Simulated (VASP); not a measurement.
Given:

```yaml
crystal:
  lattice:
    - [0.00000, 3.22992, 3.22992]
    - [3.22992, 0.00000, 3.22992]
    - [3.22992, 3.22992, 0.00000]
  atoms:
    - { symbol: Mg, position: [0.00000, 0.00000, 0.00000] }
    - { symbol: Te, position: [0.25000, 0.25000, 0.25000] }
```

Computed with r2SCAN meta-GGA with spin-orbit coupling, VASP's PBE PAW potentials (set 64) (plane waves; VASP 6.6.1). Settings: 400 eV cut-off, 7×7×7 Γ-centred mesh, Gaussian smearing of 0.050 eV, potentials Mg Te.

Problem. Give the energies of bands 3 to 15 at the high-symmetry points, in eV from the valence-band maximum.

Solution. 
| band | Γ | X | U | L | W |
|---|---|---|---|---|---|
| 3 | -0.80 | -3.36 | -3.21 | -3.54 | -3.12 |
| 4 | -0.80 | -3.36 | -2.98 | -3.54 | -2.79 |
| 5 | 0.00 | -1.65 | -2.40 | -0.92 | -2.46 |
| 6 | 0.00 | -1.65 | -2.10 | -0.92 | -2.00 |
| 7 | 0.00 | -1.26 | -1.21 | -0.45 | -1.70 |
| 8 | 0.00 | -1.26 | -1.18 | -0.45 | -1.64 |
| 9 | 2.84 | 2.96 | 3.61 | 3.56 | 4.68 |
| 10 | 2.84 | 2.96 | 3.63 | 3.56 | 4.68 |
| 11 | 5.72 | 3.77 | 5.40 | 5.74 | 5.90 |
| 12 | 5.72 | 3.77 | 5.52 | 5.74 | 6.09 |
| 13 | 5.72 | 9.95 | 8.15 | 5.76 | 6.55 |
| 14 | 5.72 | 9.95 | 8.19 | 5.76 | 6.56 |
| 15 | 5.73 | 10.34 | 8.38 | 7.61 | 6.63 |

The gap is direct, 2.84 eV, from the valence maximum at Γ to the conduction minimum at Γ.

Measured: gap 3.67 eV at 2 K (computed value off by -0.83 eV), as given by arXiv:1206.3780.

The compound is MgTe in the zinc blende structure, whereas wurtzite is the usual form. It was relaxed first.
